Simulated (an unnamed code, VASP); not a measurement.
# Zn (Zinc) in two plane-wave programs

Aim: how closely do two programs agree when they are given the same cell, functional and k mesh? The cell is taken from a series of runs on this material, whose earlier steps may have relaxed, scaled, displaced or heated it; both programs get it as it stands.

Main program and level: unnamed code; plane waves, with VASP 6.6.1 beside it; LDA.

## 1. Starting point

It takes space group P6_3/mmc (No. 194, hexagonal). Conventional cell: a = 2.539 Å, b = 2.539 Å, c = 5.049 Å, α = 90.00°, β = 90.00°, γ = 120.00°. Nearest to Zn lie 6 Zn at 2.54 Å.

Coordinates:

```
Zn
1.0
     2.53858    0.00000    0.00000
    -1.26929    2.19847    0.00000
     0.00000    0.00000    5.04885
Zn
2
Cartesian
  0.0000 1.4656 1.2622
  1.2693 0.7328 3.7866
```

## 2. VASP: zone-centre phonons, LDA

Second derivatives magnify differences that forces hide, and they need a tight electronic threshold.

Lines of VASP's logs that name or quote its potential files are left out.

INCAR reads:

```
SYSTEM = Zn
PREC = Accurate
ENCUT = 500
EDIFF = 1E-08
NELM = 120
ISMEAR = 1
SIGMA = 0.2
LREAL = .FALSE.
ALGO = Normal
GGA = PW92
NBANDS = 18
LORBIT = 11
LWAVE = .FALSE.
LCHARG = .FALSE.
ISIF = 2
IBRION = 8
LASPH = .TRUE.
GGA_COMPAT = .FALSE.
KPAR = 2
```

POSCAR reads:

```
Zn
1.0
    2.5385788219      0.0000000000      0.0000000000
   -1.2692894110      2.1984737493      0.0000000000
    0.0000000000      0.0000000000      5.0488473021
Zn
2
Direct
    0.3333333259      0.6666666593      0.2500000000
    0.6666666593      0.3333333259      0.7500000000
```

KPOINTS reads:

```
Automatic mesh
0
Gamma
18 18 10
0 0 0
```

The projector-augmented-wave data sets are Zn (LDA family, release 64).

On the command line:

```bash
$ mpirun -np 2 vasp_std
```

Numbers of over 12 decimals in the logs are rounded to 6 here.

Output:

```text
[banner, memory and clock lines left out]
running    2 mpi-ranks, on    1 nodes
 distrk:  each k-point on    1 cores,    2 groups
 distr:  one band on    1 cores,    1 groups

 POSCAR found type information on POSCAR Zn
 POSCAR found :  1 types and       2 ions
|                                                                             |
|               ----> ADVICE to this user running VASP <----                  |
|                                                                             |
|     You enforced a specific xc type in the INCAR file but a different       |
|     [... a line on the potential file left out ...]
|     I HOPE YOU KNOW WHAT YOU ARE DOING!                                     |
|                                                                             |

 LDA part: xc-table for (Slater(with rela. corr.)+PW92), standard interpolation
 POSCAR, INCAR and KPOINTS ok, starting setup
 FFT: planning ... GRIDC
 FFT: planning ... GRID_SOFT
 FFT: planning ... GRID
 WAVECAR not read
 entering main loop
       N       E                     dE             d eps       ncg     rms          rms(c)
DAV:   1     0.105980072068E+03    0.10598E+03   -0.12296E+04  8256   0.212E+03
DAV:   2     0.309707715072E+00   -0.10567E+03   -0.10270E+03  8038   0.297E+02
DAV:   3    -0.402408312275E+01   -0.43338E+01   -0.43193E+01  9054   0.688E+01
DAV:   4    -0.404721507837E+01   -0.23132E-01   -0.23126E-01  8776   0.513E+00
DAV:   5    -0.404724737368E+01   -0.32295E-04   -0.32295E-04  8688   0.171E-01    0.491E+00
DAV:   6    -0.376753151863E+01    0.27972E+00   -0.10852E+00  8636   0.231E+01    0.342E+00
DAV:   7    -0.374548356824E+01    0.22048E-01   -0.45210E-02 10188   0.377E+00    0.172E+00
DAV:   8    -0.373562409354E+01    0.98595E-02   -0.36678E-03 10808   0.842E-01    0.574E-02
DAV:   9    -0.373559394604E+01    0.30147E-04   -0.35924E-04 10018   0.231E-01    0.324E-02
DAV:  10    -0.373559624878E+01   -0.23027E-05   -0.27355E-05  8454   0.498E-02    0.302E-03
DAV:  11    -0.373559616835E+01    0.80433E-07   -0.59379E-07  8708   0.833E-03    0.242E-03
DAV:  12    -0.373559618580E+01   -0.17450E-07   -0.25113E-08  7828   0.200E-03    0.679E-04
DAV:  13    -0.373559617714E+01    0.86538E-08   -0.41679E-08  7502   0.423E-03
   1 F= -.37355962E+01 E0= -.37355730E+01  d E =-.695645E-04
 Linear response reoptimize wavefunctions to high precision
DAV:   1    -0.373559617630E+01    0.84310E-09   -0.10881E-09  6048   0.263E-04
DAV:   2    -0.373559617634E+01   -0.35925E-10   -0.49555E-11  4364   0.778E-05
 Linear response DOF=           2
 Linear response progress:
  Degree of freedom:   1/  2
       N       E                     dE             d eps       ncg     rms          rms(c)
RMM:   1    -0.200262431109E+00   -0.20026E+00   -0.24689E-03 47554   0.186E+00
RMM:   2    -0.200212876820E+00    0.49554E-04   -0.97672E-04 53349   0.294E-01    0.560E-02
RMM:   3    -0.199804488847E+00    0.40839E-03   -0.51525E-05 62444   0.553E-02    0.313E-02
RMM:   4    -0.199408973122E+00    0.39552E-03   -0.48265E-05 60997   0.534E-02    0.260E-03
RMM:   5    -0.199420310973E+00   -0.11338E-04   -0.62942E-07 65207   0.525E-03    0.124E-03
RMM:   6    -0.199419369421E+00    0.94155E-06   -0.49950E-08 64690   0.127E-03    0.142E-04
RMM:   7    -0.199420051189E+00   -0.68177E-06   -0.36546E-09 64803   0.389E-04    0.371E-05
RMM:   8    -0.199419461113E+00    0.59008E-06   -0.86666E-09 65685   0.133E-04    0.547E-06
RMM:   9    -0.199419356961E+00    0.10415E-06    0.20025E-09 64743   0.765E-05    0.161E-06
RMM:  10    -0.199419382907E+00   -0.25945E-07   -0.60146E-09 55475   0.609E-05    0.317E-07
RMM:  11    -0.199419386171E+00   -0.32647E-08   -0.45762E-09 43877   0.552E-05    0.176E-07
 first order change of Fermi-energy  -0.11672E-04
 force on displaced ion       1 direction 1 :  -0.515   0.000   0.000
 Linear response progress:
  Degree of freedom:   2/  2
       N       E                     dE             d eps       ncg     rms          rms(c)
RMM:   1    -0.227645191374E+00   -0.22765E+00   -0.79430E-03 16521   0.210E+00
RMM:   2    -0.225061890111E+00    0.25833E-02   -0.17242E-03 16855   0.482E-01    0.517E-02
RMM:   3    -0.225012780750E+00    0.49109E-04   -0.70019E-05 21104   0.742E-02    0.304E-02
RMM:   4    -0.224968308966E+00    0.44472E-04   -0.55234E-05 21061   0.315E-02    0.430E-03
RMM:   5    -0.224967527423E+00    0.78154E-06   -0.17561E-05 21896   0.558E-03    0.137E-03
RMM:   6    -0.224969945691E+00   -0.24183E-05   -0.51128E-06 21646   0.171E-03    0.285E-04
RMM:   7    -0.224970084144E+00   -0.13845E-06   -0.15498E-06 20882   0.602E-04    0.833E-05
RMM:   8    -0.224969579063E+00    0.50508E-06   -0.50702E-07 20803   0.214E-04    0.319E-05
RMM:   9    -0.224969014455E+00    0.56461E-06   -0.28658E-07 21179   0.113E-04    0.451E-06
RMM:  10    -0.224969032820E+00   -0.18366E-07   -0.10140E-07 21382   0.645E-05    0.185E-06
RMM:  11    -0.224969018559E+00    0.14261E-07   -0.44334E-08 18887   0.534E-05    0.518E-07
RMM:  12    -0.224969017199E+00    0.13596E-08   -0.15868E-08 12854   0.495E-05    0.113E-07
 first order change of Fermi-energy   0.47658E-04
 force on displaced ion       1 direction 3 :  -0.000  -0.000  -1.881
 Linear response finished
```

Parts of OUTCAR (step 2):

```text
ion  position               nearest neighbor table
   1  0.333  0.667  0.250-   2 2.92   2 2.92   2 2.92   2 2.92   2 2.92   2 2.92
   2  0.667  0.333  0.750-   1 2.92   1 2.92   1 2.92   1 2.92   1 2.92   1 2.92

  LATTYP: Found a hexagonal cell.
 ALAT       =     2.5385788219
 C/A-ratio  =     1.9888479564

 Subroutine GETGRP returns: Found 24 space group operations
 (whereof 12 operations were pure point group operations)

The static configuration has the point symmetry D_3d.
 The point group associated with its full space group is D_6h.

 Found    222 irreducible k-points:

   k-points           NKPTS =    222   k-points in BZ     NKDIM =    222   number of bands    NBANDS=     18

   dimension x,y,z NGX =    20 NGY =   20 NGZ =   40
   dimension x,y,z NGXF=    40 NGYF=   40 NGZF=   80

   ENCUT  =  500.0 eV  36.75 Ry    6.06 a.u.   4.63  4.63  9.21*2*pi/ulx,y,z

   NELECT =      24.0000    total number of electrons

 k-points in reciprocal lattice and weights: Automatic mesh
   0.00000000  0.00000000  0.00000000       0.000
   0.05555556 -0.00000000  0.00000000       0.002
   0.11111111 -0.00000000  0.00000000       0.002
   0.16666667  0.00000000  0.00000000       0.002
   0.22222222  0.00000000  0.00000000       0.002
   0.27777778  0.00000000  0.00000000       0.002
   0.33333333  0.00000000  0.00000000       0.002
   0.38888889  0.00000000  0.00000000       0.002
   0.44444444  0.00000000  0.00000000       0.002
[...]
0.33333333  0.27777778  0.50000000       0.004
   0.33333333  0.33333333  0.50000000       0.001

 average (electrostatic) potential at core
       1 -37.7153       2 -37.7153

  Total        0.1445247      0.1445247     -0.6266531     -0.0000000      0.0000000      0.0000000
  in kB        8.2176667      8.2176667    -35.6314567     -0.0000000      0.0000000      0.0000000
  external PRESSURE =      -6.3987078 kB  Pullay stress =       0.0000000 kB

  energy-cutoff  :      500.00
  volume of cell :       28.18
      direct lattice vectors                 reciprocal lattice vectors
     2.538578822  0.000000000  0.000000000     0.393921194  0.227430507  0.000000000
    -1.269289411  2.198473749  0.000000000     0.000000000  0.454861015  0.000000000
     0.000000000  0.000000000  5.048847302     0.000000000  0.000000000  0.198065012

 POSITION                                       TOTAL-FORCE (eV/Angst)
 -----------------------------------------------------------------------------------
     -0.00000      1.46565      1.26221         0.000000     -0.000000     -0.000000
      1.26929      0.73282      3.78664        -0.000000      0.000000      0.000000
 -----------------------------------------------------------------------------------
    total drift:                                0.000002      0.000003      0.000000

 Eigenvectors and eigenvalues of the dynamical matrix
 ----------------------------------------------------

   1 f  =    3.749637 THz    23.559664 2PiTHz  125.074425 cm-1    15.507245 meV
             X         Y         Z           dx          dy          dz
     -0.000000  1.465649  1.262212     0.000000   -0.000000    0.707107
      1.269289  0.732825  3.786635    -0.000000    0.000000   -0.707107

   2 f  =    1.961557 THz    12.324828 2PiTHz   65.430507 cm-1     8.112345 meV
             X         Y         Z           dx          dy          dz
     -0.000000  1.465649  1.262212    -0.369692    0.602767   -0.000000
      1.269289  0.732825  3.786635     0.369692   -0.602767   -0.000000

   3 f  =    1.961557 THz    12.324828 2PiTHz   65.430507 cm-1     8.112345 meV
             X         Y         Z           dx          dy          dz
     -0.000000  1.465649  1.262212     0.602767    0.369692   -0.000000
      1.269289  0.732825  3.786635    -0.602767   -0.369692   -0.000000

   4 f  =    0.000000 THz     0.000000 2PiTHz    0.000001 cm-1     0.000000 meV
             X         Y         Z           dx          dy          dz
     -0.000000  1.465649  1.262212     0.706849   -0.018270   -0.005579
      1.269289  0.732825  3.786635     0.706849   -0.018270   -0.005579

   5 f  =    0.000000 THz     0.000000 2PiTHz    0.000001 cm-1     0.000000 meV
             X         Y         Z           dx          dy          dz
     -0.000000  1.465649  1.262212    -0.012582   -0.289869   -0.644839
      1.269289  0.732825  3.786635    -0.012582   -0.289869   -0.644839

   6 f/i=    0.000000 THz     0.000000 2PiTHz    0.000000 cm-1     0.000000 meV
             X         Y         Z           dx          dy          dz
     -0.000000  1.465649  1.262212     0.014374    0.644703   -0.290088
      1.269289  0.732825  3.786635     0.014374    0.644703   -0.290088

 ELASTIC MODULI CONTR FROM IONIC RELAXATION (kBar)
 Direction    XX          YY          ZZ          XY          YZ          ZX
 --------------------------------------------------------------------------------
 XX          -0.0060      0.0060      0.0000      0.0000     -0.0000      0.0000
 YY           0.0060     -0.0060     -0.0000      0.0000      0.0000     -0.0000
 ZZ           0.0000     -0.0000     -0.0000     -0.0000      0.0000     -0.0000
 XY           0.0000      0.0000     -0.0000     -0.0060     -0.0000      0.0000
 YZ          -0.0000      0.0000      0.0000     -0.0000     -0.0000      0.0000
 ZX           0.0000     -0.0000     -0.0000      0.0000      0.0000     -0.0000
 --------------------------------------------------------------------------------
```

Energies printed during the response cycles are not total energies of the cell.

## 3. The unnamed code: zone-centre phonons, LDA

The unnamed code runs on its PAW soft_1 files.

The same cell, functional (in two slightly different forms), mesh and smearing now go to the unnamed code, which takes its cutoff from its data sets.

input.yaml reads:

```yaml
crystal:
  lattice:
    - [2.5385788219, 0.0, 0.0]
    - [-1.269289411, 2.1984737493, 0.0]
    - [0.0, 0.0, 5.0488473021]
  atoms:
    - { symbol: Zn, position: [0.3333333358, 0.6666666642, 0.25] }
    - { symbol: Zn, position: [0.6666666642, 0.3333333358, 0.75] }
kpoints:
  mp_grid: { grid: [18, 18, 10] }
hamiltonian:
  xc: lda
  pseudopotentials: { kind: paw, paw: { folder: soft_1 }, xc_functional: pbe }
scf:
  occupations: { method: methfessel_paxton, width: 0.2 }
output:
  eigenvalues: true
phonons:
  method: dfpt
```

On the command line:

```bash
$ dft run input.yaml --threads 4 --pin off --max-ram 10240MiB --backend cpu --events-out ev --progress --plain --runs-dir out
```

Output:

```text
zone centre: on kpoints.mp_grid the ground state, and the responses unless they are solved on pairs of k-points, stand on 546 of the mesh's 3240 k-points, reduced under 4 symmetry operations, with k and −k counted as one. Each operation leaves every solved displacement unchanged or reverses it
Engine: dft, aarch64-unknown-linux-gnu
Pseudopotentials: kind: paw
Pseudopotential: Zn, paw, valence charge 12, recommended cutoff 420 eV (normal), soft_1/Zn.paw
Functional definition: SPW92
  exchange = slater_x
  correlation = pw_c
Crystal: 2 atoms, lattice volume = 28.178 Å³
Basis set: ecut = 420 eV, 551 PW (Γ), exchange–correlation on 36×36×72 points (8 copies of the dense FFT grid, shifted against one another)
Bands: 16, of which v1, the nominal top of the filled ones, is band 12 counted from 1 (11 counted from 0)
Symmetry: 24 space group operations
k-points: 546 of 3240 (irreducible under 4 space group operations, time reversal used)
Non-local potential: Zn, projectors of the file, l = 0: 2, l = 1: 2, l = 2: 3, l = 3: 1
PAW form: soft (Blöchl's): semilocal exchange-correlation on the pseudo side does not see the compensation charge
PAW frozen core: Zn, regenerated for the run's functional, and the local potential with it (the file was generated under x = pbe(κ = 0.804, μ = 0.219515), c = pbe(β = 0.066725))
PAW one-centre angular grid: Zn, 590 points (default); XC on 64 Gauss nodes
Initial density: superposition of atomic densities (chi_scale 0.1, normalization cell)
Initial wavefunctions: pseudopotential atomic-orbital guess
Functional: x = slater, c = lda
SCF iter   1: F=—  HF=-6492.835286 eV  |F-HF|=—  |Δ(HF+E_count)|=         —  Δρ=7.13e-2  dr2=1.02e0  ethr=3.10e-3  ⟨swp⟩=5.7  Hψ=51827  notcnv=0
preconditioner: auto → none  [metal: Δε(μ)=0.058 eV  Ē_g=12.978 eV  σ=0.200 eV  W_gap=0.24  n_scr=4 (ndim 8)  ℏωp=34.3 eV  f_vac=0.000  D(μ)=0.29/eV (n_scr^D=2)  sad-step TF]
SCF iter   2: F=—  HF=-6492.577500 eV  |F-HF|=—  |Δ(HF+E_count)|=   2.58e-1  S|Δr|=    0.00e0  Δρ=2.38e-2  dr2=7.56e-2  ethr=3.10e-3  ⟨swp⟩=2.0  Hψ=21601  notcnv=0  defer=10
SCF iter   3: F=—  HF=-6492.520036 eV  |F-HF|=—  |Δ(HF+E_count)|=   5.75e-2  S|Δr|=    0.00e0  Δρ=1.05e-2  dr2=2.25e-2  ethr=3.15e-4  ⟨swp⟩=2.0  Hψ=20252  notcnv=0  defer=10
SCF iter   4: F=—  HF=-6492.516945 eV  |F-HF|=—  |Δ(HF+E_count)|=   3.09e-3  S|Δr|=    0.00e0  Δρ=5.10e-3  dr2=2.17e-3  ethr=9.39e-5  ⟨swp⟩=2.0  Hψ=14173  notcnv=0  defer=10
SCF iter   5: F=—  HF=-6492.518016 eV  |F-HF|=—  |Δ(HF+E_count)|=   1.07e-3  S|Δr|=    0.00e0  Δρ=6.50e-4  dr2=3.40e-5  ethr=9.04e-6  ⟨swp⟩=2.0  Hψ=15601  notcnv=0  defer=10
SCF iter   6: F=—  HF=-6492.518034 eV  |F-HF|=—  |Δ(HF+E_count)|=   1.80e-5  S|Δr|=    0.00e0  Δρ=7.72e-5  dr2=5.19e-7  ethr=1.42e-7  ⟨swp⟩=2.0  Hψ=15272  notcnv=0  defer=10
SCF iter   7: F=—  HF=-6492.518034 eV  |F-HF|=—  |Δ(HF+E_count)|=   3.89e-7  S|Δr|=    0.00e0  Δρ=3.78e-6  dr2=1.61e-9  ethr=2.16e-9  ⟨swp⟩=2.0  Hψ=15058  notcnv=0  defer=10
SCF iter   8: F=-6492.518034 eV  HF=-6492.518034 eV  |F-HF|=9.09e-13  |Δ(HF+E_count)|=  4.62e-10  S|Δr|=    0.00e0  Δρ=1.72e-7  dr2=2.69e-12  ethr=1.00e-12  ⟨swp⟩=5.6  Hψ=54111  notcnv=0
SCF 1 converged in 8 iterations: F = -6492.518034 eV  dr2 = 2.69e-12
  greatest PAW one-centre occupation: 0.982 electrons in one spin orbital (limit 2), on the Zn atom at site 1 (counted from 0), in its partial waves of l = 2
DFPT response loops at Γ: preconditioner auto → Kerker (q_TF=auto, 2.656 Å⁻¹) (partly filled bands, converged f_vac=0.000); β = 1.00, the filter's whole step (`scf.mixing.beta` (0.50) is not read by the response loops under this deck's `scf.mixing.preconditioner`; to damp them name `kerker` or `kerker_dos`, under which they read `scf.mixing.beta`, and type it under 1.00, their step now; both keys bind the ground state too); Broyden in place of MSR1
SCF converged after 8 iterations
Stability not checked: this state was not tested for a lower state beside it, because cold or Methfessel-Paxton smearing, or corrected tetrahedra, fill the levels in a way that the test cannot read (fill_not_monotonic; see scf.lower_state_search)
Free energy (F): -6492.518034 eV
Harris-Foulkes:  -6492.518034 eV  (|F-HF|=9.09e-13)
Internal energy: -6492.517972 eV  (E = F + TS)
E sigma→0 (E₀):  -6492.518019 eV
Entropy (-TS):   -0.000063 eV (-0.031 meV/atom)
Fermi energy:    11.592489 eV
--- Per-component energies (eV) ---
  E_band       = 107.600196
  E_kinetic    = 298.815593
  E_local      = -3445.001912  (includes V_loc(G=0)·N_el)
  E_nonlocal   = 1636.762412
  E_hartree    = 1280.195228
  E_xc         = -157.675542
  E_vxc        = -106.027080  (∫ρ·V_xc dr)
  E_paw        = -3645.745827  (= ΣΔE_a)
  E_vpaw       = -837.338795  (= ΣTr[D̂ρ^β])
  E_aug_tail   = -0.000465  (compensation charges beyond the density's cutoff)
  E_ewald      = -2462.981746
  E_core_change = 3.114287  (= ΣΔE_core)
  E_smearing   = -0.000063  (= −TS)
  E_closure    = -0.000000  (closes the sum)
  Σ components = -6492.518034   (vs F -6492.518034, Δ=0.00e0)
--- Band table (eV; the first three rows and the last of 546) ---
  k-point 0: bands = [... 8 lower, 4.3329, 4.5028, 4.5028, 7.4718, 7.9593, 23.5883, 27.7709, 31.5057]
  k-point 1: bands = [... 8 lower, 4.3380, 4.4995, 4.4995, 6.5423, 9.0212, 22.6355, 28.8008, 31.5634]
  k-point 2: bands = [... 8 lower, 4.3525, 4.4895, 4.4895, 5.5551, 10.4120, 20.8527, 30.7925, 31.7338]
  k-point 545: bands = [... 8 lower, 4.5356, 4.5356, 9.0370, 9.0370, 16.3107, 16.3107, 17.9917, 17.9917]
--- Phonons (Γ-DFPT): 2 representative perturbations + reference, on 546 of 3240 k-points (Σ response iterations 7) ---
  k mesh reduced under 4 symmetry operations, with k and −k counted as one. Each operation leaves every solved displacement unchanged or reverses it
  ASR residual: 4.427e-5 → 0.000e0 eV/Å²; symmetrization residual: 1.590e-10 eV/Å²
  ASR residual per site (eV/Å²): 4.43e-5 4.43e-5
  Γ frequencies (cm⁻¹): 0.00 0.00 0.00 66.09 66.09 120.30
  non-analytic LO–TO correction: not included (Born effective charges unavailable; polar crystals: no LO–TO splitting at Γ)
```

Run time: 17 s. Hardware: 4 threads of Arm Neoverse V2, shared host; peak memory 1.1 GiB.

The column dr2 measures how far the density is from self-consistency, as an energy; F and HF (Harris–Foulkes) agree once it is small.

## 4. Comparison

Known differences besides the potentials themselves: the cutoff is 420 eV in the unnamed code and 500 eV in VASP; VASP's log shows a relativistic correction to its local exchange, the unnamed code's none. Total energies have different zeros and are not compared.

Compared:

```
                  quantity  unnamed  VASP  difference
optical mode 1 to 2 (cm⁻¹)    66.1   65.4     +1.01 %
     optical mode 3 (cm⁻¹)   120.3  125.1     -3.82 %
```

Modes are paired by rising frequency, not by their patterns, so a pair may set unlike modes beside each other; they are those without the splitting of longitudinal modes.

## 5. Outcome

| Quantity | Value |
| --- | --- |
| r.m.s. difference of the optical zone-centre modes, each program's sorted by frequency (zone-centre phonons, LDA) | 2.8 cm⁻¹ |
| difference in optical mode 3 (zone-centre phonons, LDA) | -3.8 % |

The r.m.s. difference of the optical zone-centre modes, each program's sorted by frequency is 2.8 cm⁻¹ (zone-centre phonons, LDA). Among the rows given in per cent, the largest difference of the zone-centre phonons, LDA pair is in optical mode 3, -3.8 %. How closely two codes agree says nothing of how well the functional describes the real material.

[Lines on the potential files, build, host, timing and source positions are cut from VASP's logs without a mark.]

[Logs are printed without paths, hosts, clocks, repeated set-up lines and the standing remarks that a program may print on its own settings, such as how far it seeks lower states.]

[Hosts, paths, dates, database ids (printed as entryN), source tags and the programs' standing remarks are cut or masked in the printed files.]

[VASP runs that did not converge can be left out without a line of their own.]
